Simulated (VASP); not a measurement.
# Rh4CO in VASP: a series of runs

Runs on Rh4CO. Level: PBEsol. Tasks: single point.

Program: VASP 6.6.1. These are calculated values, not measurements. Logs are shortened: lines on timing, memory, paths and dates and some standing lists are left out, and cuts for length are marked.

## (1) The cell of the first run

The cell holds a slab with vacuum, 6 atoms: a = 2.673 Å, b = 2.673 Å, c = 25.820 Å, α = 90.00°, β = 90.00°, γ = 90.00°.

## (2) Single point, PBEsol

File INCAR:

```
PREC = Accurate
ENCUT = 520
EDIFF = 1E-6
ISMEAR = 0
SIGMA = 0.1
LREAL = F
LASPH = T
NELM = 100
ALGO = Normal
ISIF = 2
LWAVE = F
LCHARG = F
LDIPOL = T
IDIPOL = 3
DIPOL = 0.5 0.5 0.507
GGA = PS
NBANDS = 44
```

File KPOINTS:

```
regular mesh
0
Gamma
  11 11 1
```

File POSCAR:

```
Rh4CO
1.0
    2.6728587967      0.0000000000      0.0000000000
    0.0000000000      2.6728587967      0.0000000000
    0.0000000000      0.0000000000     25.8199897408
Rh C O
4 1 1
Direct
    0.5000000000      0.5000000000      0.3292022996
    0.0000000000      0.0000000000      0.4024012668
    0.5000000000      0.5000000000      0.4751994642
    0.0000000000      0.0000000000      0.5502841586
    0.0000000000      0.0000000000      0.6210491290
    0.0000000000      0.0000000000      0.6656249689
```

Potentials or basis: VASP PAW PBE potentials, release 64 (Rh_pv, C, O).

Run with:

```
$ cat potpaw_PBE.64/Rh_pv/POTCAR potpaw_PBE.64/C/POTCAR potpaw_PBE.64/O/POTCAR > POTCAR
$ mpirun -np 1 vasp_std > vasp.out
```

OUTCAR:

```text
PREC = Accurate
   ENCUT = 520
   EDIFF = 1E-6
   ISMEAR = 0
   LREAL = F
   LASPH = T
   NELM = 100
   ISIF = 2
   GGA = PS

 ion  position               nearest neighbor table
   1  0.500  0.500  0.329-   2 2.67   2 2.67   2 2.67   2 2.67
   2  0.000  0.000  0.402-   3 2.67   3 2.67   3 2.67   3 2.67   1 2.67   1 2.67   1 2.67   1 2.67

   3  0.500  0.500  0.475-   2 2.67   2 2.67   2 2.67   2 2.67   4 2.71   4 2.71   4 2.71   4 2.71

   4  0.000  0.000  0.550-   5 1.83   3 2.71   3 2.71   3 2.71   3 2.71
   5  0.000  0.000  0.621-   6 1.15   4 1.83
   6  0.000  0.000  0.666-   5 1.15

  LATTYP: Found a simple tetragonal cell.
 ALAT       =     2.6728587967
 C/A-ratio  =     9.6600650108

  Lattice vectors:

 A1 = (   2.6728587967,   0.0000000000,   0.0000000000)
 A2 = (   0.0000000000,   2.6728587967,   0.0000000000)
 A3 = (   0.0000000000,   0.0000000000,  25.8199897408)

Analysis of symmetry for initial positions (statically):
=====================================================================
 Subroutine PRICEL returns:
 Original cell was already a primitive cell.

 Routine SETGRP: Setting up the symmetry group for a
 simple tetragonal supercell.

 Subroutine GETGRP returns: Found  8 space group operations
 (whereof  8 operations were pure point group operations)
 out of a pool of 16 trial point group operations.

The static configuration has the point symmetry C_4v.

Analysis of symmetry for dynamics (positions and initial velocities):
=====================================================================
 Subroutine PRICEL returns:
 Original cell was already a primitive cell.

 Routine SETGRP: Setting up the symmetry group for a
 simple tetragonal supercell.

 Subroutine GETGRP returns: Found  8 space group operations
 (whereof  8 operations were pure point group operations)
 out of a pool of 16 trial point group operations.

The dynamic configuration has the point symmetry C_4v.

 Subroutine INISYM returns: Found  8 space group operations
 (whereof  8 operations are pure point group operations),
 and found     1 'primitive' translations

----------------------------------------------------------------------------------------

                                     Primitive cell

  volume of cell :     184.4625

  direct lattice vectors                    reciprocal lattice vectors
     2.672858797  0.000000000  0.000000000     0.374131249  0.000000000  0.000000000
     0.000000000  2.672858797  0.000000000     0.000000000  0.374131249  0.000000000
     0.000000000  0.000000000 25.819989741     0.000000000  0.000000000  0.038729682

  length of vectors
     2.672858797  2.672858797 25.819989741     0.374131249  0.374131249  0.038729682

  position of ions in fractional coordinates (direct lattice)
     0.500000000  0.500000000  0.329202300
     0.000000000  0.000000000  0.402401267
     0.500000000  0.500000000  0.475199464
     0.000000000  0.000000000  0.550284159
     0.000000000  0.000000000  0.621049129
     0.000000000  0.000000000  0.665624969

  ion indices of the primitive-cell ions
   primitive index   ion index
                 1           1
                 2           2
                 3           3
                 4           4
                 5           5
                 6           6

----------------------------------------------------------------------------------------

 KPOINTS: regular mesh

Automatic generation of k-mesh.
 Grid dimensions read from file:
 generate k-points for:   11   11    1

 Generating k-lattice:

  Cartesian coordinates                     Fractional coordinates (reciprocal lattice)
     0.034011932  0.000000000  0.000000000     0.090909091  0.000000000  0.000000000
     0.000000000  0.034011932  0.000000000     0.000000000  0.090909091  0.000000000
     0.000000000  0.000000000  0.038729682     0.000000000  0.000000000  1.000000000

  Length of vectors
     0.034011932  0.034011932  0.038729682

  Shift w.r.t. Gamma in fractional coordinates (k-lattice)
     0.000000000  0.000000000  0.000000000

 Subroutine IBZKPT returns following result:
 ===========================================

 Found     21 irreducible k-points:

 Following reciprocal coordinates:
            Coordinates               Weight
  0.000000  0.000000  0.000000      1.000000
  0.090909  0.000000  0.000000      4.000000
  0.181818  0.000000  0.000000      4.000000
  0.272727  0.000000  0.000000      4.000000
  0.363636  0.000000  0.000000      4.000000
  0.454545  0.000000  0.000000      4.000000
[... 13 lines left out ...]
  0.454545  0.363636  0.000000      8.000000
  0.454545  0.454545  0.000000      4.000000
   k-points           NKPTS =     21   k-points in BZ     NKDIM =     21   number of bands    NBANDS=     44
   number of dos      NEDOS =    301   number of ions     NIONS =      6
   total plane-waves  NPLWV =  76800
   dimension x,y,z NGX =    20 NGY =   20 NGZ =  192
   dimension x,y,z NGXF=    40 NGYF=   40 NGZF=  384
   ions per type =               4   1   1
   NGX,Y,Z   is equivalent  to a cutoff of  12.44, 12.44, 12.36 a.u.
   NGXF,Y,Z  is equivalent  to a cutoff of  24.88, 24.88, 24.72 a.u.
 SYSTEM =  unknown system
   PREC   = accura    normal or accurate (medium, high low for compatibility)
   ISTART =      0    job   : 0-new  1-cont  2-samecut
   ICHARG =      2    charge: 1-file 2-atom 10-const
   ISPIN  =      1    spin polarized calculation?
   LNONCOLLINEAR =      F non collinear calculations
   LSORBIT =      F    spin-orbit coupling
   LASPH  =      T    aspherical Exc in radial PAW
   ENCUT  =  520.0 eV  38.22 Ry    6.18 a.u.   4.97  4.97 48.01*2*pi/ulx,y,z
   NELM   =    100;   NELMIN=  2; NELMDL= -5     # of ELM steps
   EDIFF  = 0.1E-05   stopping-criterion for ELM
   LREAL  =      F    real-space projection
   EDIFFG = 0.1E-04   stopping-criterion for IOM
   NSW    =      0    number of steps for IOM
   IBRION =     -1    ionic relax: 0-MD 1-quasi-New 2-CG
   NFREE  =      0    steps in history (QN), initial steepest desc. (CG)
   ISIF   =      2    stress and relaxation
   ISYM   =      2    0-nonsym 1-usesym 2-fastsym
   POTIM  = 0.5000    time-step for ionic-motion
   TEBEG  =    0.0;   TEEND  =   0.0 temperature during run
   PSTRESS=    0.0 pullay stress
   NELECT =      70.0000    total number of electrons
   NUPDOWN=      -1.0000    fix difference up-down
   EMIN   =  10.00;   EMAX   =-10.00  energy-range for DOS
   EFERMI =   0.00;   METHOD = LEGACY
   ISMEAR =     0;   SIGMA  =   0.10  broadening in eV -4-tet -1-fermi 0-gaus
   EFERMI_NEDOS =   21; number of points for ismear=-14 and -15
   IALGO  =     38    algorithm
   IMIX   =      4    mixing-type and parameters
     AMIX     =   0.40;   BMIX     =  1.00
     AMIX_MAG =   1.60;   BMIX_MAG =  1.00
  volume/ion in A,a.u.               =      30.74       207.47
  Fermi-wavevector in a.u.,A,eV,Ry     =   1.185236  2.239771 19.113250  1.404784
  Thomas-Fermi vector in A             =   2.321434
   LORBIT       =      0    0 simple, 1 ext, 2 COOP (PROOUT), +10 PAW based schemes
   GGA     = PS    functional components
   LHFCALC =     F    Hartree Fock is set to
   AEXX    =    0.0000 exact exchange contribution
   IVDW    =     0    specifies the selected vdW correction
   LEPSILON=     F    determine dielectric tensor
   LRPA    =     F    only Hartree local field effects (RPA)
 non-spin polarized calculation
 Gauss-broadening in eV      SIGMA  =   0.10
  energy-cutoff  :      520.00
  volume of cell :      184.46
 maximum number of plane-waves:      5001
 NGX is ok and might be reduce to    20
   NGX =  9   NGY =  9   NGZ = 97

 dipolmoment           0.000000      0.000000     -0.012133 electrons x Angstroem

 number of electron      69.9999982 magnetization

 dipolmoment           0.000000      0.000000      0.053588 electrons x Angstroem

 Free energy of the ion-electron system (eV)
  ---------------------------------------------------
  ext. energy  EPLUGINS =         0.00000000
  ---------------------------------------------------
  free energy    TOTEN  =       -46.92342204 eV

  energy without entropy =      -46.89632596  energy(sigma->0) =      -46.90987400

 E-fermi :   0.2863     XC(G=0):  -5.9297

 val. band max:        0.2591086575   @ k =   0.2727   0.0000   0.0000
 cond. band min:       0.3077209064   @ k =   0.2727   0.1818   0.0000
 fundamental gap:      0.0486122489
 Fermi energy:         0.2863428355

 k-point     1 :       0.0000    0.0000    0.0000
  band No.  band energies     occupation
      1     -46.8837      2.00000
      2     -46.5987      2.00000
      3     -46.3091      2.00000
      4     -46.3091      2.00000
      5     -46.2210      2.00000
      6     -46.1586      2.00000
[... 36 lines left out ...]
     43       5.5213      0.00000
     44       6.4702      0.00000

 k-point     2 :       0.0909    0.0000    0.0000
  band No.  band energies     occupation
      1     -46.8772      2.00000
      2     -46.5992      2.00000
      3     -46.3524      2.00000
      4     -46.3029      2.00000
      5     -46.2276      2.00000
      6     -46.1774      2.00000
[... 36 lines left out ...]
     43       5.4656      0.00000
     44       5.7140      0.00000

 k-point     3 :       0.1818    0.0000    0.0000
  band No.  band energies     occupation
      1     -46.8619      2.00000
      2     -46.6055      2.00000
      3     -46.4509      2.00000
      4     -46.2856      2.00000
      5     -46.2719      2.00000
      6     -46.2248      2.00000
[... 835 lines left out ...]
     43       8.0782      0.00000
     44       8.5048      0.00000

 k-point    21 :       0.4545    0.4545    0.0000
  band No.  band energies     occupation
      1     -46.7486      2.00000
      2     -46.7208      2.00000
      3     -46.7105      2.00000
      4     -46.5199      2.00000
      5     -46.5115      2.00000
      6     -46.3788      2.00000
[... 36 lines left out ...]
     43       8.3751      0.00000
     44       8.4156      0.00000

------------------------ aborting loop because EDIFF is reached ----------------------------------------

 vacuum level on the upper side and lower side of the slab       (xc-potential included)         0.465        -0.845

  FORCE on cell =-STRESS in cart. coord.  units (eV):
  Direction    XX          YY          ZZ          XY          YZ          ZX
  --------------------------------------------------------------------------------------
  -------------------------------------------------------------------------------------
  Total       -0.7270265     -0.7270265     -0.1369414      0.0000000     -0.0000000      0.0000000
  in kB       -6.3147004     -6.3147004     -1.1894256      0.0000000     -0.0000000      0.0000000
  external PRESSURE =      -4.6062754 kB  Pullay stress =       0.0000000 kB

 VOLUME and BASIS-vectors are now :
 -----------------------------------------------------------------------------
  energy-cutoff  :      520.00
  volume of cell :      184.46
      direct lattice vectors                 reciprocal lattice vectors
     2.672858797  0.000000000  0.000000000     0.374131249  0.000000000  0.000000000
     0.000000000  2.672858797  0.000000000     0.000000000  0.374131249  0.000000000
     0.000000000  0.000000000 25.819989741     0.000000000  0.000000000  0.038729682

 POSITION                                       TOTAL-FORCE (eV/Angst)
 -----------------------------------------------------------------------------------
      1.33643      1.33643      8.50000        -0.000000     -0.000000      0.568536
      0.00000      0.00000     10.39000        -0.000000     -0.000000     -0.556439
      1.33643      1.33643     12.26965        -0.000000     -0.000000     -0.002865
      0.00000      0.00000     14.20833         0.000000      0.000000     -0.022257
      0.00000      0.00000     16.03548        -0.000000     -0.000000     -0.888708
      0.00000      0.00000     17.18643        -0.000000     -0.000000      0.901733
 -----------------------------------------------------------------------------------
    total drift:                                0.000000      0.000000     -0.001179

  FREE ENERGIE OF THE ION-ELECTRON SYSTEM (eV)
  ---------------------------------------------------
  free  energy   TOTEN  =       -46.9234220446 eV

  energy  without entropy=      -46.8963259616  energy(sigma->0) =      -46.90987400

 vacuum level on the upper side and lower side of the slab         6.659         5.318
```

Run time: 2.6 min. Hardware: 1 thread of Intel Xeon 6975P-C (Granite Rapids), shared host; peak memory 0.34 GiB.

Results:

```yaml
Free_energy: -46.9234 eV
Largest_force: 0.902 eV/Å
Band_gap_on_the_k_mesh: zero (bands 35 and 36 overlap by 1.72 eV)
```

Forces in eV/Å, atoms in the order of the input:
```
Rh   0.000  0.000  0.569
Rh   0.000  0.000 -0.556
Rh   0.000  0.000 -0.003
Rh   0.000  0.000 -0.022
C    0.000  0.000 -0.889
O    0.000  0.000  0.902
```

Caveat: the PAW data sets were made with another functional, which shifts forces and pressure a little.

## (3) Single point, PBEsol

File INCAR:

```
PREC = Accurate
ENCUT = 520
EDIFF = 1E-6
ISMEAR = 0
SIGMA = 0.1
LREAL = False
LASPH = True
NELM = 100
ALGO = Normal
ISIF = 2
LWAVE = False
LCHARG = False
LDIPOL = True
IDIPOL = 3
DIPOL = 0.5 0.5 0.499
GGA = PS
NBANDS = 44
```

File KPOINTS:

```
Automatic mesh
0
Gamma
  11 11 1
```

File POSCAR:

```
Rh4CO
1.0
    2.6728587967      0.0000000000      0.0000000000
    0.0000000000      2.6728587967      0.0000000000
    0.0000000000      0.0000000000     25.8199897408
Rh C O
4 1 1
Direct
    0.5000000000      0.5000000000      0.3292022996
    0.0000000000      0.0000000000      0.4024012668
    0.5000000000      0.5000000000      0.4734764374
    0.0000000000      0.0000000000      0.5521398556
    0.5000000000      0.5000000000      0.5957375381
    0.5000000000      0.5000000000      0.6413736728
```

Potentials or basis: VASP PAW PBE potentials, release 64 (Rh_pv, C, O).

Run with:

```
$ cat potpaw_PBE.64/Rh_pv/POTCAR potpaw_PBE.64/C/POTCAR potpaw_PBE.64/O/POTCAR > POTCAR
$ mpirun -np 1 vasp_std > vasp.out
```

Run time: 2.3 min. Hardware: 1 thread of Intel Xeon 6975P-C (Granite Rapids), shared host; peak memory 0.34 GiB.

It converged, with:

* Free energy: -46.8998 eV
* Largest force: 0.785 eV/Å
* Band gap on the k mesh: zero (bands 35 and 36 overlap by 1.56 eV)

Forces on the atoms (eV/Å):
```
Rh   0.000  0.000  0.593
Rh   0.000  0.000 -0.595
Rh   0.000  0.000 -0.002
Rh   0.000  0.000 -0.006
C    0.000  0.000 -0.775
O    0.000  0.000  0.785
```

Levels at points of the mesh, in eV from the Fermi level:
| k point | band 31 | band 32 | band 33 | band 34 | band 35 | band 36 | band 37 | band 38 | band 39 | band 40 |
| --- | --- | --- | --- | --- | --- | --- | --- | --- | --- | --- |
| (0.00, 0.00, 0.00) | -1.32 | -0.89 | -0.58 | -0.58 | -0.54 | -0.39 | 0.13 | 0.59 | 0.59 | 0.60 |

Caveat: the PAW data sets were made with another functional, which shifts forces and pressure a little.
